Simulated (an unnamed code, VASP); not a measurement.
## Two plane-wave programs on Ca8IF15 (a cell with a defect) (Fluorite)

```xyz
24
Lattice="0.0000 5.4620 5.4620 5.4620 0.0000 5.4620 5.4620 5.4620 0.0000" Properties=species:S:1:pos:R:3 pbc="T T T"
Ca   -0.1469   -0.1469   -0.1469
Ca    2.8779    2.8779   -0.1469
Ca    2.8779   -0.1469    2.8779
Ca    5.4771    2.7159    2.7159
Ca   -0.1469    2.8779    2.8779
Ca    2.7159    5.4771    2.7159
Ca    2.7159    2.7159    5.4771
Ca    5.4771    5.4771    5.4771
I     1.3655    1.3655    1.3655
F     4.0965    4.0965    1.3175
F     4.0965    1.3175    4.0965
F     6.8755    4.0965    4.0965
F     1.3175    4.0965    4.0965
F     4.0965    6.8755    4.0965
F     4.0965    4.0965    6.8755
F     6.8275    6.8275    6.8275
F     4.0965    4.0965    4.0965
F     6.8275    6.8275    4.2458
F     6.8275    4.2458    6.8275
F     9.4092    6.8275    6.8275
F     4.2458    6.8275    6.8275
F     6.8275    9.4092    6.8275
F     6.8275    6.8275    9.4092
F     9.5585    9.5585    9.5585
```

Alike in both runs: functional PBE; k mesh 3 × 3 × 3; occupations fermi-dirac, width 0.01 eV; no spin polarisation.

The unnamed code relaxed the structure, and its values are those at the end. VASP's run is a single point on that final structure, the one shown.

|  | VASP | unnamed code |
| --- | --- | --- |
| version | VASP 6.6.1 | unnamed code |
| potentials or method | VASP PAW PBE potentials, release 64 (Ca_sv, I, F) | plane-wave PAW, scalar-relativistic |
| plane-wave cutoff (eV) | 520 | 420 |
| valence electrons in the cell | 192 | 202 |

```csv
,VASP,unnamed code,unnamed code less VASP
gap on the k mesh at the Fermi level (eV),5.68,5.71,+0.026
pressure (GPa),14.2,13.8,-0.41
rms of the force components (eV/Å),0.020,0.003,-0.0175
```

With one functional, cell and mesh, what is left measures potentials, basis and numerics. The two sets of potentials don't hold the same shells in valence. The unnamed code warned: «gradients_without_spin_orbit».

Caveats: spin-orbit coupling is left out, which moves the levels of the heavy elements. A hybrid or GW would open this gap; PBE tends to underestimate it.

How long it took:

|  | unnamed code | VASP |
| --- | --- | --- |
| wall time | 148 s | not given |
| run on | 1 thread | 1 core |
| processor | Arm Neoverse N1 | Intel Xeon Platinum 8488C (Sapphire Rapids) |
| launch command | `dft run input.yaml --threads 1 --pin off --max-ram 2560MiB --backend cpu --events-out ev --progress --plain --runs-dir out` | `mpirun -np 1 vasp_std > vasp.out` |

Each run was timed once on a shared host, so it is rough. The unnamed code's time covers its whole relaxation, of 5 steps. The unnamed code was a development build.
